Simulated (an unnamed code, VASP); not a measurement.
# InSb: VASP beside the unnamed code

Aim: how closely do two programs agree when they are given the same cell, functional and k mesh? The cell is taken from a series of runs on this material, whose earlier steps may have relaxed, scaled, displaced or heated it; both programs get it as it stands.

Method: plane waves, with VASP 6.6.1 beside it; single point at RPBE, in the unnamed code.

**1. Starting point**

The cell holds 16 atoms: 8 Sb and 8 In. Cell: a = 9.162 Å, b = 9.162 Å, c = 24.281 Å, α = 90.0°, β = 90.0°, γ = 120.0°. It derives from InSb. Vacuum lies along c.

Coordinates:

```
Sb In
1.0
     9.16156    0.00000    0.00000
    -4.58078    7.93414    0.00000
     0.00000    0.00000   24.28074
Sb In
8 8
Direct
  0.50000 0.00000 0.33360
  0.50000 0.50000 0.33360
  0.00000 0.00000 0.33360
  0.00000 0.50000 0.33360
  0.66667 0.83333 0.50150
  0.66667 0.33333 0.50150
  0.16667 0.83333 0.50150
  0.16667 0.33333 0.50150
  0.16667 0.83333 0.37211
  0.16667 0.33333 0.37211
  0.66667 0.83333 0.37211
  0.66667 0.33333 0.37211
  0.33333 0.66667 0.54022
  0.33333 0.16667 0.54022
  0.83333 0.66667 0.54022
  0.83333 0.16667 0.54022
```

**2. VASP: single point, RPBE**

A single point gives forces, pressure and levels at one fixed geometry, so differences don't come from the geometry; what else differs is listed under the comparison.

Lines of VASP's logs that name or quote its potential files are left out.

Input file INCAR:

```
SYSTEM = InSb
PREC = Accurate
ENCUT = 520
EDIFF = 1E-06
NELM = 100
ISMEAR = 0
SIGMA = 0.05
LREAL = .FALSE.
ALGO = Normal
GGA = RP
NBANDS = 138
LORBIT = 11
LWAVE = .FALSE.
LCHARG = .FALSE.
NCORE = 4
ISIF = 0
LDIPOL = .TRUE.
IDIPOL = 3
DIPOL = 0.5 0.5 0.437
LVHAR = .TRUE.
```

Input file POSCAR:

```
InSb
1.0
    9.1615582998      0.0000000000      0.0000000000
   -4.5807791499      7.9341422258      0.0000000000
    0.0000000000      0.0000000000     24.2807381423
Sb In
8 8
Direct
    0.5000000000      0.0000000000      0.3335977700
    0.5000000000      0.5000000000      0.3335977700
    0.0000000000      0.0000000000      0.3335977700
    0.0000000000      0.5000000000      0.3335977700
    0.6666666700      0.8333333300      0.5014997084
    0.6666666700      0.3333333300      0.5014997084
    0.1666666700      0.8333333300      0.5014997084
    0.1666666700      0.3333333300      0.5014997084
    0.1666666700      0.8333333300      0.3721076200
    0.1666666700      0.3333333300      0.3721076200
    0.6666666700      0.8333333300      0.3721076200
    0.6666666700      0.3333333300      0.3721076200
    0.3333333300      0.6666666700      0.5402165133
    0.3333333300      0.1666666700      0.5402165133
    0.8333333300      0.6666666700      0.5402165133
    0.8333333300      0.1666666700      0.5402165133
```

Input file KPOINTS:

```
Automatic mesh
0
Gamma
2 2 1
0 0 0
```

PAW data sets: Sb_d_GW and In_d_GW (PBE family, release 64).

Started as:

```console
$ mpirun -np 4 vasp_std
```

Numbers of over 12 decimals in the logs are rounded to 6 here.

Output:

```text
[banner, memory and clock lines left out]
running    4 mpi-ranks, on    1 nodes
 distrk:  each k-point on    4 cores,    1 groups
 distr:  one band on    4 cores,    1 groups

 POSCAR found type information on POSCAR SbIn
 POSCAR found :  2 types and      16 ions
|                                                                             |
|               ----> ADVICE to this user running VASP <----                  |
|                                                                             |
|     You enforced a specific xc type in the INCAR file but a different       |
|     [... a line on the potential file left out ...]
|     I HOPE YOU KNOW WHAT YOU ARE DOING!                                     |
|                                                                             |

 LDA part: xc-table for (Slater+PW92), standard interpolation
 POSCAR, INCAR and KPOINTS ok, starting setup
 FFT: planning ... GRIDC
 FFT: planning ... GRID_SOFT
 FFT: planning ... GRID
 WAVECAR not read
 entering main loop
       N       E                     dE             d eps       ncg     rms          rms(c)
DAV:   1     0.429335983884E+04    0.42934E+04   -0.62189E+04   840   0.996E+03
DAV:   2     0.226182309070E+04   -0.20315E+04   -0.17854E+04   608   0.256E+03
DAV:   3     0.830472670622E+03   -0.14314E+04   -0.13762E+04   900   0.803E+02
DAV:   4     0.256601884411E+03   -0.57387E+03   -0.54184E+03   908   0.953E+02
DAV:   5     0.445678030634E+02   -0.21203E+03   -0.20400E+03   988   0.658E+02    0.572E+01
DAV:   6    -0.277699758113E+02   -0.72338E+02   -0.74084E+02  1104   0.402E+02    0.162E+01
DAV:   7    -0.415030356628E+02   -0.13733E+02   -0.14612E+02   992   0.262E+02    0.133E+01
DAV:   8    -0.455187564515E+02   -0.40157E+01   -0.44630E+01  1104   0.892E+01    0.101E+01
DAV:   9    -0.458564779873E+02   -0.33772E+00   -0.45049E+00  1040   0.355E+01    0.943E+00
DAV:  10    -0.458701804330E+02   -0.13702E-01   -0.75969E-01  1104   0.900E+00    0.908E+00
DAV:  11    -0.457469988147E+02    0.12318E+00   -0.13267E-01  1008   0.489E+00    0.817E+00
DAV:  12    -0.455456751651E+02    0.20132E+00   -0.86981E-01   904   0.167E+01    0.981E+00
DAV:  13    -0.454833860645E+02    0.62289E-01   -0.49501E-01   888   0.109E+01    0.102E+01
DAV:  14    -0.454653705110E+02    0.18016E-01   -0.67679E-02  1024   0.372E+00    0.825E+00
[...]
DAV:  28    -0.454097901396E+02   -0.27354E-04   -0.18841E-06   472   0.248E-02    0.609E-03
DAV:  29    -0.454098204056E+02   -0.30266E-04   -0.27384E-06   480   0.301E-02    0.131E-02
DAV:  30    -0.454098285061E+02   -0.81005E-05   -0.81191E-07   416   0.234E-02    0.475E-03
DAV:  31    -0.454098387085E+02   -0.10202E-04   -0.16732E-06   440   0.143E-02    0.475E-03
DAV:  32    -0.454098447742E+02   -0.60657E-05   -0.61068E-07   424   0.206E-02    0.118E-02
DAV:  33    -0.454098515375E+02   -0.67633E-05   -0.44283E-07   424   0.179E-02    0.247E-03
DAV:  34    -0.454098552512E+02   -0.37137E-05   -0.10263E-06   440   0.685E-03    0.200E-03
DAV:  35    -0.454098552093E+02    0.41866E-07   -0.37370E-07   408   0.168E-02
   1 F= -.45409855E+02 E0= -.45399735E+02  d E =-.202410E-01
```

From OUTCAR (step 2):

```text
ion  position               nearest neighbor table
   1  0.500  0.000  0.334-  12 2.81   9 2.81  11 2.81
   2  0.500  0.500  0.334-  11 2.81  10 2.81  12 2.81
   3  0.000  0.000  0.334-  10 2.81  11 2.81   9 2.81
   4  0.000  0.500  0.334-   9 2.81  12 2.81  10 2.81
   5  0.667  0.833  0.501-  15 2.81  16 2.81  13 2.81  11 3.14
   6  0.667  0.333  0.501-  16 2.81  15 2.81  14 2.81  12 3.14
   7  0.167  0.833  0.501-  13 2.81  14 2.81  15 2.81   9 3.14
   8  0.167  0.333  0.501-  14 2.81  13 2.81  16 2.81  10 3.14
   9  0.167  0.833  0.372-   4 2.81   1 2.81   3 2.81   7 3.14
  10  0.167  0.333  0.372-   3 2.81   2 2.81   4 2.81   8 3.14
  11  0.667  0.833  0.372-   2 2.81   3 2.81   1 2.81   5 3.14
  12  0.667  0.333  0.372-   1 2.81   4 2.81   2 2.81   6 3.14
  13  0.333  0.667  0.540-   7 2.81   8 2.81   5 2.81
  14  0.333  0.167  0.540-   8 2.81   7 2.81   6 2.81
  15  0.833  0.667  0.540-   5 2.81   6 2.81   7 2.81
  16  0.833  0.167  0.540-   6 2.81   5 2.81   8 2.81

  LATTYP: Found a hexagonal cell.
 ALAT       =     9.1615582998
 C/A-ratio  =     2.6502847384

 Subroutine GETGRP returns: Found  6 space group operations
 (whereof  6 operations were pure point group operations)

The static configuration has the point symmetry C_3v.

 Found      2 irreducible k-points:

   k-points           NKPTS =      2   k-points in BZ     NKDIM =      2   number of bands    NBANDS=    138

   dimension x,y,z NGX =    70 NGY =   70 NGZ =  192
   dimension x,y,z NGXF=   140 NGYF=  140 NGZF=  384

   ENCUT  =  520.0 eV  38.22 Ry    6.18 a.u.  17.03 17.03 45.15*2*pi/ulx,y,z

   NELECT =     224.0000    total number of electrons

 k-points in reciprocal lattice and weights: Automatic mesh
   0.00000000  0.00000000  0.00000000       0.250
   0.50000000 -0.00000000  0.00000000       0.750

 dipolmoment           0.000000      0.000000     -0.682451 electrons x Angstroem

 average (electrostatic) potential at core
       1 -87.3409       2 -87.3409       3 -87.3409       4 -87.3409       5 -88.2749
       6 -88.2749       7 -88.2749       8 -88.2749       9 -80.1846      10 -80.1846
      11 -80.1846      12 -80.1846      13 -81.0082      14 -81.0082      15 -81.0082
      16 -81.0082

 E-fermi :  -1.5519

 k-point     1 :       0.0000    0.0000    0.0000
  band No.  band energies     occupation
    ...
    108      -2.6247      2.00000
    109      -2.5468      2.00000
    110      -2.5468      2.00000
    111      -1.5868      1.67734
    112      -1.5868      1.67733
    113      -1.3981      0.00001
    114      -1.3981      0.00001
    115      -1.3981      0.00001
    116      -1.2797      0.00000
    117      -0.7186      0.00000
    ...

 k-point     2 :       0.5000   -0.0000    0.0000
  band No.  band energies     occupation
    ...
    108      -2.6240      2.00000
    109      -2.2670      2.00000
    110      -2.2670      2.00000
    111      -2.1018      2.00000
    112      -2.1018      2.00000
    113      -1.4950      0.10755
    114      -1.4950      0.10755
    115      -1.0779      0.00000
    116      -1.0779      0.00000
    117       0.0479      0.00000
    ...

  energy-cutoff  :      520.00
  volume of cell :     1764.95
      direct lattice vectors                 reciprocal lattice vectors
     9.161558300  0.000000000  0.000000000     0.109151737  0.063018785  0.000000000
    -4.580779150  7.934142226  0.000000000     0.000000000  0.126037569  0.000000000
     0.000000000  0.000000000 24.280738142     0.000000000  0.000000000  0.041184909

 POSITION                                       TOTAL-FORCE (eV/Angst)
 -----------------------------------------------------------------------------------
      4.58078      0.00000      8.10000        -0.000000     -0.000000     -0.097591
      2.29039      3.96707      8.10000        -0.000000      0.000000     -0.097591
      0.00000      0.00000      8.10000        -0.000000      0.000000     -0.097591
     -2.29039      3.96707      8.10000        -0.000000      0.000000     -0.097591
      2.29039      6.61179     12.17678        -0.000000      0.000000      0.048238
      4.58078      2.64471     12.17678        -0.000000     -0.000000      0.048238
     -2.29039      6.61179     12.17678        -0.000000      0.000000      0.048238
      0.00000      2.64471     12.17678        -0.000000     -0.000000      0.048238
     -2.29039      6.61179      9.03505         0.000000     -0.000000      0.088937
      0.00000      2.64471      9.03505         0.000000     -0.000000      0.088937
      2.29039      6.61179      9.03505         0.000000     -0.000000      0.088937
      4.58078      2.64471      9.03505        -0.000000      0.000000      0.088937
     -0.00000      5.28943     13.11686         0.000000      0.000000     -0.039584
      2.29039      1.32236     13.11686        -0.000000      0.000000     -0.039584
      4.58078      5.28943     13.11686         0.000000      0.000000     -0.039584
      6.87117      1.32236     13.11686         0.000000     -0.000000     -0.039584
 -----------------------------------------------------------------------------------
    total drift:                               -0.000066      0.000038     -0.012177

  FREE ENERGIE OF THE ION-ELECTRON SYSTEM (eV)
  ---------------------------------------------------
  free  energy   TOTEN  =       -45.4098552093 eV

  energy  without entropy=      -45.3896141620  energy(sigma->0) =      -45.39973469

 vacuum level on the upper side and lower side of the slab         1.487         3.186

 total charge
# of ion       s       p       d       f       tot
--------------------------------------------------
    1        1.278   1.498   9.964   0.005  12.745
    2        1.278   1.498   9.964   0.005  12.745
    3        1.278   1.498   9.964   0.005  12.745
    4        1.278   1.498   9.964   0.005  12.745
    5        1.275   1.507   9.970   0.005  12.758
    6        1.275   1.507   9.970   0.005  12.758
    7        1.275   1.507   9.970   0.005  12.758
    8        1.275   1.507   9.970   0.005  12.758
    9        0.854   0.601   9.862   0.009  11.327
   10        0.854   0.601   9.862   0.009  11.327
   11        0.854   0.601   9.862   0.009  11.327
   12        0.854   0.601   9.862   0.009  11.327
   13        0.901   0.559   9.857   0.008  11.324
   14        0.901   0.559   9.857   0.008  11.324
   15        0.901   0.559   9.857   0.008  11.324
   16        0.901   0.559   9.857   0.008  11.324
--------------------------------------------------
tot         17.236  16.662 158.612   0.106 192.617
```

The gap is under twice the smearing width, so the edge states are partly filled and the run can't tell a small gap from a semimetal.

[end of part 1 of 2]

[Lines on the potential files, build, host, timing and source positions are cut from VASP's logs without a mark.]

[Logs are printed without paths, hosts, clocks, repeated set-up lines and the standing remarks that a program may print on its own settings, such as how far it seeks lower states.]

[Hosts, paths, dates, database ids (printed as entryN), source tags and the programs' standing remarks are cut or masked in the printed files.]
